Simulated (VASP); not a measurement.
**BaAs2Pd2: how cutoff and mesh change the relaxed cell**

Aim: test the relaxed volume of BaAs2Pd2 against cutoff and mesh. The starting structure is a computed structure from the Materials Project. The first relaxation on each setting starts from this cell expanded by 3 % in volume.

Calculated with VASP 6.6.1; Kohn-Sham DFT with plane waves and PAW; PBEsol.

## 1. Set-up

The structure is tetragonal, space group I4/mmm (No. 139). Conventional cell: a = 4.531 Å, b = 4.531 Å, c = 10.696 Å, α = 90.00°, β = 90.00°, γ = 90.00°. Ba has 10 As at 3.50 to 3.94 Å and 8 Pd at 3.50 Å nearest. Pd has 4 As at 2.59 Å and 4 Pd at 3.20 Å and 4 Ba at 3.50 Å nearest. Nearest to As lie 4 Pd at 2.59 Å and 1 As at 2.82 Å and 5 Ba at 3.50 to 3.94 Å. Farther neighbours are not listed.

## 2. Reference relaxation

This run starts from the cell of an earlier relaxation, which isn't shown; the restart sets up the plane waves anew.

Input file INCAR:

```
SYSTEM = BaAs2Pd2
PREC = Accurate
ENCUT = 450
EDIFF = 1E-06
NELM = 100
ISMEAR = 1
SIGMA = 0.15
LREAL = .FALSE.
ALGO = Normal
GGA = PS
NBANDS = 26
LASPH = .TRUE.
LORBIT = 11
LWAVE = .FALSE.
LCHARG = .FALSE.
KPAR = 8
IBRION = 2
NSW = 50
ISIF = 3
EDIFFG = -0.006
```

Input file POSCAR:

```
BaAs2Pd2
1.0
   -2.2263198722      2.2263198722      5.2344701469
    2.2263198722     -2.2263198722      5.2344701469
    2.2263198722      2.2263198722     -5.2344701469
Ba Pd As
1 2 2
Direct
    0.0000000000      0.0000000000      0.0000000000
    0.7500000000      0.2500000000      0.5000000000
    0.2500000000      0.7500000000      0.5000000000
    0.3690262256      0.3690262256      0.0000000000
    0.6309737744      0.6309737744      0.0000000000
```

Input file KPOINTS:

```
Automatic mesh
0
Gamma
10 10 10
0 0 0
```

Potentials, in the order of the species: Ba_sv, Pd and As (PBE family, release 64).

On the command line:

```bash
$ mpirun -np 8 vasp_std
```

The log of the run:

```text
[banner, memory and clock lines left out]
running    8 mpi-ranks, on    1 nodes
 distrk:  each k-point on    1 cores,    8 groups
 distr:  one band on    1 cores,    1 groups

 POSCAR found type information on POSCAR BaPdAs
 POSCAR found :  3 types and       5 ions
|                                                                             |
|           W    W    AA    RRRRR   N    N  II  N    N   GGGG   !!!           |
|           W    W   A  A   R    R  NN   N  II  NN   N  G    G  !!!           |
|           W    W  A    A  R    R  N N  N  II  N N  N  G       !!!           |
|           W WW W  AAAAAA  RRRRR   N  N N  II  N  N N  G  GGG   !            |
|           WW  WW  A    A  R   R   N   NN  II  N   NN  G    G                |
|           W    W  A    A  R    R  N    N  II  N    N   GGGG   !!!           |
|                                                                             |
|     For optimal performance we recommend to set                             |
|       NCORE = 2 up to number-of-cores-per-socket                            |
|     NCORE specifies how many cores store one orbital (NPAR=cpu/NCORE).      |
|     This setting can greatly improve the performance of VASP for DFT.       |
|     The default, NCORE=1 might be grossly inefficient on modern             |
|     multi-core architectures or massively parallel machines. Do your        |
|     Unfortunately you need to use the default for GW and RPA                |
|     calculations (for HF NCORE is supported but not extensively tested      |
|     yet).                                                                   |
|                                                                             |

|                                                                             |
|               ----> ADVICE to this user running VASP <----                  |
|                                                                             |
|     You enforced a specific xc type in the INCAR file but a different       |
|     [... a line on the potential file left out ...]
|     I HOPE YOU KNOW WHAT YOU ARE DOING!                                     |
|                                                                             |

 LDA part: xc-table for (Slater+PW92), standard interpolation
 POSCAR, INCAR and KPOINTS ok, starting setup
 FFT: planning ... GRIDC
 FFT: planning ... GRID_SOFT
 FFT: planning ... GRID
 WAVECAR not read
 entering main loop
       N       E                     dE             d eps       ncg     rms          rms(c)
DAV:   1     0.211344707853E+03    0.21134E+03   -0.17240E+04  5304   0.125E+03
DAV:   2    -0.170078340887E+02   -0.22835E+03   -0.22188E+03  6174   0.261E+02
DAV:   3    -0.287080954231E+02   -0.11700E+02   -0.11549E+02  6970   0.568E+01
DAV:   4    -0.289281513171E+02   -0.22006E+00   -0.21967E+00  7148   0.738E+00
DAV:   5    -0.289332350738E+02   -0.50838E-02   -0.50821E-02  7360   0.909E-01    0.119E+01
DAV:   6    -0.284120342617E+02    0.52120E+00   -0.66322E+00  6154   0.185E+01    0.631E+00
DAV:   7    -0.281627833825E+02    0.24925E+00   -0.12302E+00  5990   0.931E+00    0.386E+00
DAV:   8    -0.281431494943E+02    0.19634E-01   -0.16132E-01  6344   0.185E+00    0.712E-01
DAV:   9    -0.281330548572E+02    0.10095E-01   -0.38819E-02  5834   0.151E+00    0.208E-01
DAV:  10    -0.281331952479E+02   -0.14039E-03   -0.50942E-03  6396   0.341E-01    0.883E-02
DAV:  11    -0.281332112658E+02   -0.16018E-04   -0.13707E-04  6564   0.641E-02    0.297E-02
DAV:  12    -0.281332006968E+02    0.10569E-04   -0.59649E-05  6146   0.595E-02    0.472E-03
DAV:  13    -0.281332016327E+02   -0.93582E-06   -0.49736E-06  6004   0.156E-02
   1 F= -.28133202E+02 E0= -.28133763E+02  d E =-.281332E+02
 curvature:   0.00 expect dE= 0.000E+00 dE for cont linesearch  0.000E+00
 trial: gam= 0.00000 g(F)=  0.322E-07 g(S)=  0.459E-07 ort = 0.000E+00 (trialstep = 0.100E+01)
 search vector abs. value=  0.782E-07
 reached required accuracy - stopping structural energy minimisation
```

Wall time 45 s (8 MPI ranks of Intel Xeon Platinum 8259CL at 2.50GHz (Skylake/Cascade Lake), shared host); peak memory 3.6 GiB; 5.9 min of CPU time.

Lines that name or quote the potential files are left out of all logs, and their timing lines are given in words.

From OUTCAR (step 2):

```text
ion  position               nearest neighbor table
   1  0.000  0.000  0.000-   5 3.43   5 3.43   5 3.43   4 3.43   5 3.43   4 3.43   4 3.43   4 3.43
                             2 3.44   3 3.44   2 3.44   3 3.44   2 3.44   2 3.44   3 3.44   3 3.44
   2  0.750  0.250  0.500-   4 2.55   5 2.55   4 2.55   5 2.55   3 3.15   3 3.15   3 3.15   3 3.15
                             1 3.44   1 3.44   1 3.44   1 3.44
   3  0.250  0.750  0.500-   4 2.55   5 2.55   4 2.55   5 2.55   2 3.15   2 3.15   2 3.15   2 3.15
                             1 3.44   1 3.44   1 3.44   1 3.44
   4  0.369  0.369  0.000-   2 2.55   3 2.55   3 2.55   2 2.55   5 2.74   1 3.43   1 3.43   1 3.43
                             1 3.43
   5  0.631  0.631  0.000-   3 2.55   2 2.55   2 2.55   3 2.55   4 2.74   1 3.43   1 3.43   1 3.43
                             1 3.43

  LATTYP: Found a body centered tetragonal cell.
 ALAT       =     4.4526397444
 C/A-ratio  =     2.3511761325

 Subroutine GETGRP returns: Found 16 space group operations
 (whereof 16 operations were pure point group operations)

The static configuration has the point symmetry D_4h.

 Found    102 irreducible k-points:

   k-points           NKPTS =    102   k-points in BZ     NKDIM =    102   number of bands    NBANDS=     26

   dimension x,y,z NGX =    42 NGY =   42 NGZ =   42
   dimension x,y,z NGXF=    84 NGYF=   84 NGZF=   84

   ENCUT  =  450.0 eV  33.07 Ry    5.75 a.u.  10.57 10.57 10.57*2*pi/ulx,y,z

   NELECT =      40.0000    total number of electrons

 k-points in reciprocal lattice and weights: Automatic mesh
   0.00000000  0.00000000  0.00000000       0.001
   0.10000000 -0.00000000  0.00000000       0.008
   0.20000000 -0.00000000  0.00000000       0.008
   0.30000000 -0.00000000  0.00000000       0.008
   0.40000000 -0.00000000  0.00000000       0.008
   0.50000000  0.00000000  0.00000000       0.004
   0.10000000  0.10000000  0.00000000       0.008
   0.20000000  0.10000000  0.00000000       0.016
   0.30000000  0.10000000  0.00000000       0.016
[...]
-0.40000000 -0.40000000  0.40000000       0.002
   0.50000000  0.50000000  0.50000000       0.001

 average (electrostatic) potential at core
       1 -32.8716       2 -74.2760       3 -74.2760       4 -48.4644       5 -48.4644

 E-fermi :   6.2073

 k-point     1 :       0.0000    0.0000    0.0000
  band No.  band energies     occupation
    ...
     15       3.9943      2.00000
     16       4.0697      2.00000
     17       4.6151      2.00000
     18       4.6151      2.00000
     19       4.8611      2.00000
     20       6.6861     -0.00006
     21       7.0504     -0.00000
     22       7.0504     -0.00000
     23       8.8307     -0.00000
     24       9.7038      0.00000
    ...

 k-point     2 :       0.1000   -0.0000    0.0000
  band No.  band energies     occupation
    ...
     15       3.9343      2.00000
     16       4.0718      2.00000
     17       4.3544      2.00000
     18       4.4803      2.00000
     19       5.1697      2.00000
     20       6.3236      0.03308
     21       6.9377     -0.00000
     22       7.4148     -0.00000
     23       9.1034     -0.00000
     24       9.9401      0.00000
    ...

 k-point     3 :       0.2000   -0.0000    0.0000
  band No.  band energies     occupation
    ...
     16       4.0277      2.00000
     17       4.0397      2.00000
     18       4.1926      2.00000
     19       5.5800      2.00000
     20       5.9988      2.06424
     21       6.7525     -0.00000
     22       7.9603     -0.00000
     23       9.2455      0.00000
     24       9.8883      0.00000
     25      10.6006      0.00000
    ...

  Total        0.0015424      0.0015424     -0.0000330      0.0000000      0.0000000     -0.0000000
  in kB        0.0238128      0.0238128     -0.0005088      0.0000000      0.0000000     -0.0000000
  external PRESSURE =       0.0157056 kB  Pullay stress =       0.0000000 kB

  energy-cutoff  :      450.00
  volume of cell :      103.78
      direct lattice vectors                 reciprocal lattice vectors
    -2.226319872  2.226319872  5.234470147     0.000000000  0.224585877  0.095520652
     2.226319872 -2.226319872  5.234470147     0.224585877  0.000000000  0.095520652
     2.226319872  2.226319872 -5.234470147     0.224585877  0.224585877  0.000000000

 POSITION                                       TOTAL-FORCE (eV/Angst)
 -----------------------------------------------------------------------------------
      0.00000      0.00000      0.00000         0.000000      0.000000     -0.000000
     -0.00000      2.22632      2.61724         0.000000      0.000000     -0.000000
      2.22632     -0.00000      2.61724         0.000000      0.000000     -0.000000
      0.00000      0.00000      3.86331        -0.000000     -0.000000     -0.000577
      0.00000      0.00000      6.60563         0.000000      0.000000      0.000577
 -----------------------------------------------------------------------------------
    total drift:                               -0.000000     -0.000000      0.000000

  FREE ENERGIE OF THE ION-ELECTRON SYSTEM (eV)
  ---------------------------------------------------
  free  energy   TOTEN  =       -28.1332016327 eV

  energy  without entropy=      -28.1348870757  energy(sigma->0) =      -28.13376345

 reached required accuracy - stopping structural energy minimisation

 total charge
# of ion       s       p       d       tot
------------------------------------------
    1        2.011   5.588   0.395   7.994
    2        0.452   0.464   8.609   9.525
    3        0.452   0.464   8.609   9.525
    4        1.233   1.430   0.063   2.727
    5        1.233   1.430   0.063   2.727
--------------------------------------------------
tot          5.380   9.378  17.740  32.498

[... 3 further parts left out ...]
```

The PAW data sets were made with PBE, which is usual practice but a small mismatch for other functionals. The run keeps the 16 symmetry operations of its start, so it cannot find a distortion of lower symmetry.

The reference relaxation ends at 20.756 Å³ an atom.

## 3. Relaxation with a cutoff of 250 eV

Against step 2 the input has ENCUT = 250. This run starts from the cell of an earlier relaxation, which isn't shown; the restart sets up the plane waves anew.

INCAR, as its differences from that of step 2:

```diff
@@ -2,3 +2,3 @@
 PREC = Accurate
-ENCUT = 450
+ENCUT = 250
 EDIFF = 1E-06
```

Input file POSCAR:

```
BaAs2Pd2
1.0
   -2.2248221342      2.2248221342      5.2248988238
    2.2248221342     -2.2248221342      5.2248988238
    2.2248221342      2.2248221342     -5.2248988238
Ba Pd As
1 2 2
Direct
    0.0000000000      0.0000000000      0.0000000000
    0.7500000000      0.2500000000      0.5000000000
    0.2500000000      0.7500000000      0.5000000000
    0.3692188143      0.3692188143      0.0000000000
    0.6307811857      0.6307811857      0.0000000000
```

KPOINTS is that of step 2.

On the command line:

```bash
$ mpirun -np 8 vasp_std
```

The log of the run:

```text
[banner, memory and clock lines left out]
running    8 mpi-ranks, on    1 nodes
[...]
[... a notice as in an earlier step ...]

 [... a notice as in an earlier step ...]

 LDA part: xc-table for (Slater+PW92), standard interpolation
 POSCAR, INCAR and KPOINTS ok, starting setup
[...]
entering main loop
       N       E                     dE             d eps       ncg     rms          rms(c)
DAV:   1     0.137304932668E+03    0.13730E+03   -0.12134E+04  5312   0.776E+02
DAV:   2    -0.221606723444E+02   -0.15947E+03   -0.15521E+03  6294   0.201E+02
DAV:   3    -0.288315825451E+02   -0.66709E+01   -0.65881E+01  6948   0.402E+01
DAV:   4    -0.289433004989E+02   -0.11172E+00   -0.11157E+00  7000   0.503E+00
[...]
DAV:  11    -0.281412035297E+02   -0.99530E-05   -0.12290E-04  6546   0.566E-02    0.285E-02
DAV:  12    -0.281411944076E+02    0.91221E-05   -0.58212E-05  6264   0.567E-02    0.456E-03
DAV:  13    -0.281411952725E+02   -0.86488E-06   -0.47253E-06  5968   0.147E-02
   1 F= -.28141195E+02 E0= -.28141708E+02  d E =-.281412E+02
[... from here on, the cycles between the ionic steps are left out ...]
   2 F= -.28141022E+02 E0= -.28141427E+02  d E =0.172898E-03
   3 F= -.28143201E+02 E0= -.28143663E+02  d E =-.200537E-02
   4 F= -.28143198E+02 E0= -.28143660E+02  d E =-.200279E-02
   5 F= -.28143428E+02 E0= -.28143861E+02  d E =-.229471E-03
   6 F= -.28143665E+02 E0= -.28144031E+02  d E =-.467229E-03
   7 F= -.28143638E+02 E0= -.28144012E+02  d E =0.276482E-04
   8 F= -.28143671E+02 E0= -.28144038E+02  d E =-.533630E-05
[...]
reached required accuracy - stopping structural energy minimisation
```

Elapsed: 88 s, on 8 MPI ranks; peak memory 2.2 GiB.

Parts of OUTCAR (step 3):

```text
  Total       -0.0040759     -0.0040759      0.0118561      0.0000000     -0.0000000      0.0000000
  in kB       -0.0636878     -0.0636878      0.1852579      0.0000000     -0.0000000      0.0000000
  external PRESSURE =       0.0192941 kB  Pullay stress =       0.0000000 kB

 POSITION                                       TOTAL-FORCE (eV/Angst)
 -----------------------------------------------------------------------------------
     -0.00000      0.00000      0.00000        -0.000000     -0.000000     -0.000000
     -0.00000      2.21956      2.60166         0.000000     -0.000000      0.000000
      2.21956     -0.00000      2.60166        -0.000000     -0.000000     -0.000000
      0.00000      0.00000      3.85059         0.000000      0.000000      0.001705
      0.00000      0.00000      6.55604        -0.000000     -0.000000     -0.001705
 -----------------------------------------------------------------------------------
    total drift:                                0.000000     -0.000000      0.000000

  FREE ENERGIE OF THE ION-ELECTRON SYSTEM (eV)
  ---------------------------------------------------
  free  energy   TOTEN  =       -28.1436706260 eV

  energy  without entropy=      -28.1447739242  energy(sigma->0) =      -28.14403839

[... 2 parts as in an earlier step ...]

[... 2 further parts left out ...]
[key lines of the parts left out:]
E-fermi :   6.3226
```

With a cutoff of 250 eV the cell ends at 20.507 Å³ an atom, -1.20 % from the reference.

## 4. Relaxation with a 5×5×5 mesh

Against step 2 the input has a 5×5×5 mesh. This run starts from the cell of an earlier relaxation, which isn't shown; the restart sets up the plane waves anew.

INCAR, as its differences from that of step 3:

```diff
@@ -2,3 +2,3 @@
 PREC = Accurate
-ENCUT = 250
+ENCUT = 450
 EDIFF = 1E-06
```

Input file POSCAR:

```
BaAs2Pd2
1.0
   -2.2379280154      2.2379280154      5.1698870346
    2.2379280154     -2.2379280154      5.1698870346
    2.2379280154      2.2379280154     -5.1698870346
Ba Pd As
1 2 2
Direct
    0.0000000000      0.0000000000      0.0000000000
    0.7500000000      0.2500000000      0.5000000000
    0.2500000000      0.7500000000      0.5000000000
    0.3685177084      0.3685177084      0.0000000000
    0.6314822916      0.6314822916      0.0000000000
```

Input file KPOINTS:

```
Automatic mesh
0
Gamma
5 5 5
0 0 0
```

On the command line:

```bash
$ mpirun -np 8 vasp_std
```

The log of the run:

```text
[... set-up lines as in an earlier step ...]
 entering main loop
       N       E                     dE             d eps       ncg     rms          rms(c)
DAV:   1     0.213235359631E+03    0.21324E+03   -0.17294E+04   936   0.126E+03
DAV:   2    -0.164973166751E+02   -0.22973E+03   -0.22297E+03  1112   0.260E+02
DAV:   3    -0.286114484893E+02   -0.12114E+02   -0.11926E+02  1194   0.576E+01
DAV:   4    -0.288711914292E+02   -0.25974E+00   -0.25926E+00  1310   0.810E+00
[...]
DAV:  11    -0.280942487775E+02   -0.74609E-05   -0.12878E-04  1198   0.579E-02    0.243E-02
DAV:  12    -0.280942435020E+02    0.52755E-05   -0.38796E-05  1082   0.466E-02    0.422E-03
DAV:  13    -0.280942441128E+02   -0.61079E-06   -0.32655E-06  1026   0.135E-02
   1 F= -.28094244E+02 E0= -.28094084E+02  d E =-.280942E+02
[...]
reached required accuracy - stopping structural energy minimisation
```

It took 16 s on 8 MPI ranks; peak memory 2.4 GiB.

Parts of OUTCAR (step 4):

```text
  Total        0.0046400      0.0046400     -0.0000315      0.0000000      0.0000000     -0.0000000
  in kB        0.0717786      0.0717786     -0.0004868      0.0000000      0.0000000     -0.0000000
  external PRESSURE =       0.0476901 kB  Pullay stress =       0.0000000 kB

 POSITION                                       TOTAL-FORCE (eV/Angst)
 -----------------------------------------------------------------------------------
      0.00000      0.00000      0.00000         0.000000      0.000000     -0.000000
     -0.00000      2.23793      2.58494         0.000000      0.000000     -0.000000
      2.23793     -0.00000      2.58494         0.000000      0.000000     -0.000000
      0.00000      0.00000      3.81039        -0.000000     -0.000000     -0.001582
      0.00000      0.00000      6.52938         0.000000      0.000000      0.001582
 -----------------------------------------------------------------------------------
    total drift:                               -0.000000     -0.000000      0.000000

  FREE ENERGIE OF THE ION-ELECTRON SYSTEM (eV)
  ---------------------------------------------------
  free  energy   TOTEN  =       -28.0942441128 eV

  energy  without entropy=      -28.0937633707  energy(sigma->0) =      -28.09408387

[... 1 part as in an earlier step ...]

[... 3 further parts left out ...]
[key lines of the parts left out:]
E-fermi :   6.2492
```

With a 5×5×5 mesh the cell ends at 20.714 Å³ an atom, -0.20 % from the reference, a by +0.5 % and c by -1.2 %.

(Continued in part 2 of 2.)

[Lines on the potential files, build, host, timing and source positions are cut from VASP's logs without a mark.]

[Logs are printed without paths, hosts, clocks, repeated set-up lines and the standing remarks that a program may print on its own settings, such as how far it seeks lower states.]

[Hosts, paths, dates, database ids (printed as entryN), source tags and the programs' standing remarks are cut or masked in the printed files.]
